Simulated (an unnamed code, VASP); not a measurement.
# Al30In10Ga10As20O37 (amorphous Al2O3 against InGaAs(110), -8 O) in two plane-wave programs

One calculation is typed for both programs; each brings its own data sets. How far apart do they land? Of the first pair: The structure shown is the start of the unnamed-code relaxation below; VASP solves that cell, so the two are compared at the walk's first step.

Method: plane waves, with VASP 6.6.1 beside it; PBE, in the unnamed code.

## Step 1: Starting point

The cell holds 107 atoms: 10 In, 20 As, 10 Ga, 30 Al and 37 O. Cell: a = 11.900 Å, b = 8.415 Å, c = 18.920 Å, α = 90.0°, β = 90.0°, γ = 90.0°. It derives from InGaAs2 (5 planes of zincblende GaAs(110)). A slab of 5 planes of zincblende GaAs(110) (starting lattice constant a = 5.95 A), 11.90 x 8.41 A in plane, 50 % of Ga replaced at random by In. 67 atoms (30 Al, 37 O) packed at random between the slab and its periodic image at 3.05 g/cm^3 (a layer of 7.6 A) and pushed apart as soft spheres. Langevin MD at fixed cell with the MACE-MP-0b2 small potential (Batatia et al., arXiv:2401.00096), steps of 1.5 fs: 0.63 ps at 3000 K with the crystal held, 3000 to 550 K in 1.8 ps with the crystal held, 550 to 300 K in 0.9 ps with its inner planes held; soft walls kept the melt out of the crystal while it was held. Then all atoms and the cell's height relaxed. The structure's axis is c.

## Step 2: unnamed code: relaxation, PBE

The unnamed code runs on its default PAW (the set named soft_2) files.

The two programs are compared at the cell with which this relaxation starts, whose forces are those of its first step.

Contents of input.yaml:

```yaml
crystal:
  lattice:
    - [11.9, 0.0, 0.0]
    - [0.0, 8.41457, 0.0]
    - [0.0, 0.0, 18.9197]
  atoms:
    - { symbol: In, position: [0.99119, 0.99863, 0.38161] }
    - { symbol: As, position: [0.14338, 0.91965, 0.04644] }
    - { symbol: Ga, position: [0.25695, 0.66036, 0.06439] }
    - { symbol: As, position: [0.39193, 0.73257, 0.16525] }
    - { symbol: In, position: [0.25286, 0.18777, 0.07102] }
    - { symbol: As, position: [0.40468, 0.23826, 0.16857] }
    - { symbol: In, position: [0.00069, 0.97763, 0.15235] }
    - { symbol: As, position: [0.12278, 0.99673, 0.26994] }
    - { symbol: Ga, position: [0.99254, 0.47686, 0.16563] }
    - { symbol: As, position: [0.11237, 0.49795, 0.27526] }
    - { symbol: In, position: [0.25, 0.25134, 0.26967] }
    - { symbol: As, position: [0.37673, 0.24309, 0.38217] }
    - { symbol: In, position: [0.25214, 0.74472, 0.27465] }
    - { symbol: As, position: [0.37479, 0.76415, 0.39166] }
    - { symbol: Ga, position: [0.99201, 0.50142, 0.38564] }
    - { symbol: As, position: [0.10385, 0.43242, 0.05444] }
    - { symbol: As, position: [0.10433, 0.00164, 0.50066] }
    - { symbol: In, position: [0.25393, 0.73788, 0.51693] }
    - { symbol: In, position: [0.26093, 0.24862, 0.50321] }
    - { symbol: As, position: [0.09824, 0.49433, 0.50142] }
    - { symbol: Ga, position: [0.50025, 0.00419, 0.38809] }
    - { symbol: As, position: [0.6398, 0.00612, 0.06379] }
    - { symbol: Ga, position: [0.77123, 0.75921, 0.06008] }
    - { symbol: As, position: [0.87353, 0.72332, 0.17077] }
    - { symbol: Ga, position: [0.75075, 0.26307, 0.05817] }
    - { symbol: As, position: [0.87054, 0.23785, 0.16507] }
    - { symbol: Ga, position: [0.51493, 0.9833, 0.16984] }
    - { symbol: As, position: [0.63059, 0.98934, 0.28121] }
    - { symbol: Ga, position: [0.51788, 0.49381, 0.16851] }
    - { symbol: As, position: [0.63469, 0.49167, 0.27676] }
[... 71 atom lines left out ...]
    - { symbol: O, position: [0.0629, 0.12823, 0.91231] }
    - { symbol: O, position: [0.267, 0.65485, 0.88013] }
    - { symbol: O, position: [0.00741, 0.4058, 0.86941] }
    - { symbol: O, position: [0.42817, 0.63377, 0.68301] }
    - { symbol: O, position: [0.86097, 0.9798, 0.63579] }
    - { symbol: O, position: [0.63858, 0.63666, 0.78361] }
kpoints:
  mp_grid: { grid: [1, 1, 1] }
hamiltonian:
  xc: pbe
scf:
  occupations: { method: fermi_dirac, width: 0.025 }
output:
  forces: true
relax:
  f_tol: 0.08
  max_steps: 90
  cell: { fix: [a, b, alpha, beta, gamma] }
```

Run with:

```
$ dft run input.yaml --threads 8 --pin off --max-ram 15872MiB --backend cpu --events-out ev --progress --plain --runs-dir out
```

Numbers of over 12 decimals in the logs are rounded to 6 here.

The log of the run:

```text
Engine: dft, aarch64-unknown-linux-gnu
Pseudopotentials: kind: paw
Pseudopotential: In, paw, valence charge 13, recommended cutoff 420 eV (normal), In.paw
Pseudopotential: As, paw, valence charge 15, recommended cutoff 420 eV (normal), As.paw
Pseudopotential: Ga, paw, valence charge 13, recommended cutoff 420 eV (normal), Ga.paw
Pseudopotential: Al, paw, valence charge 3, recommended cutoff 420 eV (normal), Al.paw
Pseudopotential: O, paw, valence charge 6, recommended cutoff 420 eV (normal), O.paw
Functional definition: PBE
  parameter kappa = 0.804
  parameter beta = 0.066725
  exchange = pbe_x(kappa = kappa, mu = beta*pi^2/3)
  correlation = pbe_c(beta = beta)
Crystal: 107 atoms, lattice volume = 1894.494 Å³
Basis set: ecut = 420 eV, 37013 PW (Γ), exchange–correlation on 160×120×256 points (8 copies of the dense FFT grid, shifted against one another)
Bands: 543, of which v1, the nominal top of the filled ones, is band 436 counted from 1 (435 counted from 0)
Symmetry: 1 space group operations
Space group: P1 (ITA 1), of the structure as read, at distance tolerance 1.2e-4 Å
k-points: 1
Non-local potential: In, projectors of the file, l = 0: 2, l = 1: 2, l = 2: 2, l = 3: 2
Non-local potential: As, projectors of the file, l = 0: 2, l = 1: 2, l = 2: 3, l = 3: 1
Non-local potential: Ga, projectors of the file, l = 0: 2, l = 1: 2, l = 2: 3, l = 3: 1
Non-local potential: Al, projectors of the file, l = 0: 2, l = 1: 2, l = 2: 1
Non-local potential: O, projectors of the file, l = 0: 2, l = 1: 2, l = 2: 1
PAW form: soft (Blöchl's): semilocal exchange-correlation on the pseudo side does not see the compensation charge
PAW one-centre angular grid: In, 590 points (default); XC on 64 Gauss nodes
PAW one-centre angular grid: As, 590 points (default); XC on 64 Gauss nodes
PAW one-centre angular grid: Ga, 590 points (default); XC on 64 Gauss nodes
PAW one-centre angular grid: Al, 110 points (default); XC on 64 Gauss nodes
PAW one-centre angular grid: O, 110 points (default); XC on 64 Gauss nodes
Initial density: superposition of atomic densities (neutral atoms: chi_scale 0, normalization atom), corrected by the library's trained network
Initial wavefunctions: pseudopotential atomic-orbital guess
Functional: x = pbe(κ = 0.804, μ = 0.219515), c = pbe(β = 0.066725)
SCF iter   1: F=—  HF=-228125.520655 eV  |F-HF|=—  |Δ(HF+E_count)|=         —  Δρ=6.31e-3  dr2=4.77e0  ethr=1.77e-3  ⟨swp⟩=6.0  Hψ=2231  notcnv=0  defer=25
preconditioner: auto → LDOS  [insulator: Δε(μ)=0.079 eV  Ē_g=13.603 eV  σ=0.025 eV  W_gap=0.66  n_scr=452 (ndim 8)  ℏωp=22.1 eV  f_vac=0.046  D(μ)=22.74/eV (n_scr^D=102)  ε∞_Penn≈3.6  β→1.0]
SCF iter   2: F=—  HF=-228125.974427 eV  |F-HF|=—  |Δ(HF+E_count)|=   4.54e-1  Δρ=1.04e-2  dr2=1.53e1  ethr=5.47e-4  ⟨swp⟩=3.0  Hψ=806  notcnv=0  defer=96  recentre
SCF iter   3: F=—  HF=-228124.980590 eV  |F-HF|=—  |Δ(HF+E_count)|=   9.94e-1  Δρ=3.46e-3  dr2=1.77e0  ethr=5.47e-4  ⟨swp⟩=3.0  Hψ=1267  notcnv=0  defer=85
SCF iter   4: F=—  HF=-228124.757733 eV  |F-HF|=—  |Δ(HF+E_count)|=   2.23e-1  Δρ=1.25e-3  dr2=2.59e-1  ethr=2.03e-4  ⟨swp⟩=3.0  Hψ=497  notcnv=0  defer=90
SCF iter   5: F=—  HF=-228124.740769 eV  |F-HF|=—  |Δ(HF+E_count)|=   1.70e-2  Δρ=6.59e-4  dr2=6.95e-2  ethr=2.97e-5  ⟨swp⟩=1.0  Hψ=625  notcnv=0  defer=90
SCF iter   6: F=—  HF=-228124.738197 eV  |F-HF|=—  |Δ(HF+E_count)|=   2.57e-3  Δρ=5.67e-4  dr2=1.47e-2  ethr=7.97e-6  ⟨swp⟩=2.0  Hψ=614  notcnv=0  defer=90
SCF iter   7: F=—  HF=-228124.736511 eV  |F-HF|=—  |Δ(HF+E_count)|=   1.69e-3  Δρ=2.04e-4  dr2=3.58e-3  ethr=1.68e-6  ⟨swp⟩=2.0  Hψ=756  notcnv=0  defer=90
SCF iter   8: F=—  HF=-228124.736292 eV  |F-HF|=—  |Δ(HF+E_count)|=   2.20e-4  Δρ=1.12e-4  dr2=4.39e-4  ethr=4.10e-7  ⟨swp⟩=2.0  Hψ=756  notcnv=0  defer=90
SCF iter   9: F=—  HF=-228124.736247 eV  |F-HF|=—  |Δ(HF+E_count)|=   4.47e-5  Δρ=5.19e-5  dr2=8.38e-5  ethr=5.03e-8  ⟨swp⟩=2.0  Hψ=768  notcnv=0  defer=90
SCF iter  10: F=—  HF=-228124.736258 eV  |F-HF|=—  |Δ(HF+E_count)|=   1.10e-5  Δρ=2.46e-5  dr2=2.83e-5  ethr=9.61e-9  ⟨swp⟩=2.0  Hψ=877  notcnv=0  defer=94
SCF iter  11: F=—  HF=-228124.736260 eV  |F-HF|=—  |Δ(HF+E_count)|=   2.13e-6  Δρ=1.07e-5  dr2=4.88e-6  ethr=3.24e-9  ⟨swp⟩=2.0  Hψ=763  notcnv=0  defer=94
SCF iter  12: F=—  HF=-228124.736260 eV  |F-HF|=—  |Δ(HF+E_count)|=   4.41e-7  Δρ=5.51e-6  dr2=1.06e-6  ethr=5.60e-10  ⟨swp⟩=2.0  Hψ=763  notcnv=0  defer=94
SCF iter  13: F=—  HF=-228124.736260 eV  |F-HF|=—  |Δ(HF+E_count)|=   5.74e-8  Δρ=2.74e-6  dr2=2.65e-7  ethr=1.21e-10  ⟨swp⟩=2.0  Hψ=776  notcnv=0  defer=94
SCF iter  14: F=-228124.736260 eV  HF=-228124.736260 eV  |F-HF|=3.70e-8  |Δ(HF+E_count)|=   2.15e-9  Δρ=1.39e-6  dr2=6.97e-8  ethr=1.15e-11  ⟨swp⟩=4.0  Hψ=1417  notcnv=0
SCF 1 converged in 14 iterations: F = -228124.736260 eV  dr2 = 6.97e-8
[...]
atoms:
    - { symbol: In, position: [1.016202, 0.999026, 0.368158] }
    - { symbol: As, position: [0.164095, 0.896504, 0.065440] }
    - { symbol: Ga, position: [0.312381, 0.532236, 0.079122] }
    - { symbol: As, position: [0.403883, 0.762667, 0.148884] }
    - { symbol: In, position: [0.204769, 0.192025, 0.083778] }
    - { symbol: As, position: [0.398627, 0.276750, 0.148996] }
    - { symbol: In, position: [0.000634357, 0.989764, 0.158340] }
    - { symbol: As, position: [0.154020, 1.019810, 0.261907] }
    - { symbol: Ga, position: [0.987849, 0.490669, 0.165687] }
    - { symbol: As, position: [0.120589, 0.509184, 0.275635] }
    - { symbol: In, position: [0.279094, 0.280317, 0.273757] }
    - { symbol: As, position: [0.387309, 0.247352, 0.399943] }
    - { symbol: In, position: [0.270550, 0.753514, 0.268653] }
    - { symbol: As, position: [0.377870, 0.754149, 0.397897] }
    - { symbol: Ga, position: [0.995903, 0.491610, 0.385229] }
    - { symbol: As, position: [0.072421, 0.432870, 0.041918] }
    - { symbol: As, position: [0.105872, 0.00805406, 0.493336] }
    - { symbol: In, position: [0.249630, 0.757517, 0.518154] }
    - { symbol: In, position: [0.245148, 0.264648, 0.512730] }
    - { symbol: As, position: [0.074556, 0.523984, 0.510121] }
    - { symbol: Ga, position: [0.496184, -0.00394919, 0.393935] }
    - { symbol: As, position: [0.634874, 0.012903, 0.065022] }
    - { symbol: Ga, position: [0.785188, 0.764937, 0.058075] }
    - { symbol: As, position: [0.870785, 0.741803, 0.174750] }
    - { symbol: Ga, position: [0.739858, 0.265364, 0.055795] }
    - { symbol: As, position: [0.863699, 0.251546, 0.162604] }
    - { symbol: Ga, position: [0.504678, 1.018336, 0.173542] }
    - { symbol: As, position: [0.625928, 1.000235, 0.286660] }
    - { symbol: Ga, position: [0.529489, 0.532513, 0.174905] }
    - { symbol: As, position: [0.632352, 0.495400, 0.286119] }
    - { symbol: Ga, position: [0.746962, 0.247614, 0.273697] }
    - { symbol: As, position: [0.878847, 0.249028, 0.373932] }
    - { symbol: Ga, position: [0.740747, 0.746756, 0.278039] }
    - { symbol: As, position: [0.890176, 0.740612, 0.365407] }
    - { symbol: In, position: [0.517601, 0.504574, 0.410128] }
    - { symbol: As, position: [0.649743, 0.534369, 0.067394] }
    - { symbol: As, position: [0.596976, 0.027040, 0.537055] }
    - { symbol: In, position: [0.854932, 0.739372, 0.502100] }
    - { symbol: In, position: [0.750795, 0.242061, 0.488342] }
    - { symbol: As, position: [0.668479, 0.526354, 0.515383] }
    - { symbol: Al, position: [0.510421, 0.679990, 0.988483] }
    - { symbol: Al, position: [0.942756, 0.434246, 0.604354] }
    - { symbol: Al, position: [0.691340, 0.531055, 0.873485] }
    - { symbol: Al, position: [0.737089, 0.269492, 0.770320] }
    - { symbol: Al, position: [0.142241, 0.287841, 0.688270] }
    - { symbol: Al, position: [0.513679, 0.051192, 0.960571] }
    - { symbol: Al, position: [0.352404, 0.487614, 0.617913] }
    - { symbol: Al, position: [0.123593, 0.553268, 0.879470] }
    - { symbol: Al, position: [0.745131, 0.594664, 0.715605] }
    - { symbol: Al, position: [0.487872, 0.614936, 0.761660] }
    - { symbol: Al, position: [0.901990, 0.776714, 0.649282] }
    - { symbol: Al, position: [0.889009, 0.717048, 0.942708] }
    - { symbol: Al, position: [0.426452, 0.150418, 0.592755] }
    - { symbol: Al, position: [0.608977, 0.832108, 0.838101] }
    - { symbol: Al, position: [0.117693, 0.969059, 0.717412] }
    - { symbol: Al, position: [0.503195, 0.263235, 0.835547] }
    - { symbol: Al, position: [0.613036, 0.408702, 0.636651] }
    - { symbol: Al, position: [0.885416, 0.922272, 0.795074] }
    - { symbol: Al, position: [0.339638, 0.831816, 0.880166] }
    - { symbol: Al, position: [0.967117, 0.456493, 0.780794] }
    - { symbol: Al, position: [0.770549, 0.064495, 0.901231] }
    - { symbol: Al, position: [0.346477, 0.462611, 0.900762] }
    - { symbol: Al, position: [0.345640, 0.827918, 0.647684] }
    - { symbol: Al, position: [0.969521, 0.280089, 0.946941] }
    - { symbol: Al, position: [0.147670, 0.648972, 0.705649] }
    - { symbol: Al, position: [0.700147, 0.024225, 0.654441] }
    - { symbol: Al, position: [0.490334, 0.028231, 0.750347] }
    - { symbol: Al, position: [0.108607, 0.917383, 0.941182] }
    - { symbol: Al, position: [0.966484, 0.076170, 0.586320] }
    - { symbol: Al, position: [0.168161, 0.167382, 0.856645] }
    - { symbol: O, position: [0.235879, 0.825985, 0.715241] }
    - { symbol: O, position: [0.434515, 0.865901, 0.953587] }
    - { symbol: O, position: [0.083692, 0.592484, 0.786774] }
    - { symbol: O, position: [0.624603, 0.010113, 0.891072] }
    - { symbol: O, position: [0.890677, 0.253552, 0.572490] }
    - { symbol: O, position: [0.466515, 0.342681, 0.635947] }
    - { symbol: O, position: [0.401919, 0.535728, 0.980954] }
    - { symbol: O, position: [0.025723, 0.955213, 0.788135] }
    - { symbol: O, position: [0.183558, 0.167869, 0.761877] }
    - { symbol: O, position: [0.048072, 0.778374, 0.663948] }
    - { symbol: O, position: [0.438299, 0.460932, 0.820609] }
    - { symbol: O, position: [0.041565, 0.725353, 0.920298] }
    - { symbol: O, position: [0.414561, 1.010843, 0.670311] }
    - { symbol: O, position: [0.447891, 0.220108, 0.920590] }
    - { symbol: O, position: [0.454410, 0.823013, 0.807743] }
    - { symbol: O, position: [0.231429, 0.975092, 0.882890] }
    - { symbol: O, position: [0.685718, 0.231494, 0.682690] }
    - { symbol: O, position: [0.219156, 0.358201, 0.887162] }
    - { symbol: O, position: [0.085355, 0.110054, 0.647060] }
    - { symbol: O, position: [0.835331, 0.874641, 0.883962] }
    - { symbol: O, position: [0.835608, 0.765774, 0.739390] }
    - { symbol: O, position: [0.819031, 0.445138, 0.770243] }
    - { symbol: O, position: [0.822444, 0.548098, 0.909753] }
    - { symbol: O, position: [0.00879286, 0.388817, 0.693007] }
[...]
- { symbol: O, position: [0.812053, 0.112292, 0.808656] }
    - { symbol: O, position: [0.647578, 0.335542, 0.842875] }
    - { symbol: O, position: [0.054933, 0.112766, 0.919021] }
    - { symbol: O, position: [0.266953, 0.648503, 0.879167] }
    - { symbol: O, position: [0.00712069, 0.390089, 0.866849] }
    - { symbol: O, position: [0.420261, 0.648218, 0.678735] }
    - { symbol: O, position: [0.852448, 0.983262, 0.644070] }
    - { symbol: O, position: [0.640216, 0.645469, 0.788683] }
```

Wall time 6.7 min (8 threads of Arm Neoverse V2, shared host); peak memory 3.1 GiB.

Reading the cycles: dr2 is the Hartree energy of the density residual (eV), the measure of convergence; HF is the Harris–Foulkes estimate of the energy, which meets the free energy F at convergence.

## Step 3: VASP: single point, PBE, start cell, pair 1

The same cell, functional, mesh and smearing now go to VASP, with its own data sets.

Lines of VASP's logs that name or quote its potential files are left out.

Contents of INCAR:

```
SYSTEM = Al30In10Ga10As20O37
PREC = Accurate
ENCUT = 520
EDIFF = 1E-06
NELM = 120
ISMEAR = -1
SIGMA = 0.025
LREAL = Auto
ALGO = Normal
GGA = PE
NBANDS = 416
LORBIT = 11
LWAVE = .FALSE.
LCHARG = .FALSE.
ISIF = 2
LASPH = .TRUE.
GGA_COMPAT = .FALSE.
EFERMI = MIDGAP
NCORE = 2
```

Contents of POSCAR:

```
Al30In10Ga10As20O37
1.0
   11.9000000000      0.0000000000      0.0000000000
    0.0000000000      8.4145700000      0.0000000000
    0.0000000000      0.0000000000     18.9197000000
In As Ga Al O
10 20 10 30 37
Direct
    0.9911932773      0.9986250040      0.3816075308
    0.2528571429      0.1877695473      0.0710212107
    0.0006890756      0.9776257135      0.1523491387
    0.2500000000      0.2513378580      0.2696712950
    0.2521428571      0.7447201699      0.2746502323
    0.2539327731      0.7378749003      0.5169320867
    0.2609327731      0.2486163880      0.5032109389
    0.4999159664      0.5029965881      0.3885896711
    0.7164789916      0.7772352004      0.4916885574
    0.7386470588      0.2820583821      0.4920004017
    0.1433781513      0.9196548368      0.0464383685
    0.3919327731      0.7325745701      0.1652510346
    0.4046806723      0.2382652946      0.1685703262
    0.1227815126      0.9967354244      0.2699408553
    0.1123697479      0.4979458249      0.2752580643
    0.3767310924      0.2430902589      0.3821677934
    0.3747899160      0.7641507528      0.3916605443
    0.1038487395      0.4324166297      0.0544406095
    0.1043277311      0.0016400125      0.5006580443
    0.0982436975      0.4943330438      0.5014191557
    0.6397983193      0.0061203365      0.0637906521
    0.8735294118      0.7233168183      0.1707690925
    0.8705378151      0.2378493494      0.1650713278
    0.6305882353      0.9893434840      0.2812095329
    0.6346890756      0.4916709945      0.2767591452
    0.8681092437      0.2626872199      0.3789383553
    0.8648739496      0.7397644799      0.3849215368
    0.6392268908      0.5246851592      0.0627176964
    0.5912521008      0.0412142272      0.5049974365
    0.5931176471      0.5230807991      0.5156899951
[... 71 atom lines left out ...]
    0.0628991597      0.1282299630      0.9123083347
    0.2670000000      0.6548522384      0.8801302346
    0.0074117647      0.4057961369      0.8694112486
    0.4281680672      0.6337697589      0.6830076587
    0.8609663866      0.9798005127      0.6357923223
    0.6385798319      0.6366576070      0.7836117909
```

Contents of KPOINTS:

```
Automatic mesh
0
Gamma
1 1 1
0 0 0
```

The projector-augmented-wave data sets are In_d, As, Ga_d, Al and O (PBE family, release 64).

Run with:

```
$ mpirun -np 8 vasp_gam
```

The log of the run:

```text
[banner, memory and clock lines left out]
running    8 mpi-ranks, on    1 nodes
[...]
LDA part: xc-table for (Slater+PW92), standard interpolation
 POSCAR, INCAR and KPOINTS ok, starting setup
[...]
entering main loop
       N       E                     dE             d eps       ncg     rms          rms(c)
DAV:   1     0.122634425836E+05    0.12263E+05   -0.27547E+05   832   0.204E+03
DAV:   2     0.295091680422E+04   -0.93125E+04   -0.88490E+04   840   0.600E+02
DAV:   3    -0.127660811251E+03   -0.30786E+04   -0.28682E+04  1048   0.279E+02
DAV:   4    -0.649753535458E+03   -0.52209E+03   -0.50034E+03  1208   0.119E+02
[...]
DAV:  21    -0.610096943228E+03   -0.12882E-05   -0.22126E-05   888   0.859E-03    0.110E-02
DAV:  22    -0.610096941890E+03    0.13388E-05   -0.47935E-06   952   0.529E-03    0.580E-03
DAV:  23    -0.610096942060E+03   -0.16994E-06   -0.54869E-06   808   0.429E-03
   1 F= -.61009694E+03 E0= -.61007332E+03  d E =-.472377E-01
```

From OUTCAR (step 3):

```text
  FREE ENERGIE OF THE ION-ELECTRON SYSTEM (eV)
  ---------------------------------------------------
  free  energy   TOTEN  =      -610.0969420596 eV

  energy  without entropy=     -610.0497043775  energy(sigma->0) =     -610.07332322

[... 1 further part left out ...]
```

The run ends at a pressure of 0.95 GPa, with forces up to 2.1 eV/Å.

[end of part 1 of 2]

[Lines on the potential files, build, host, timing and source positions are cut from VASP's logs without a mark.]

[Logs are printed without paths, hosts, clocks, repeated set-up lines and the standing remarks that a program may print on its own settings, such as how far it seeks lower states.]

[Hosts, paths, dates, database ids (printed as entryN), source tags and the programs' standing remarks are cut or masked in the printed files.]

[VASP runs that did not converge can be left out without a line of their own.]
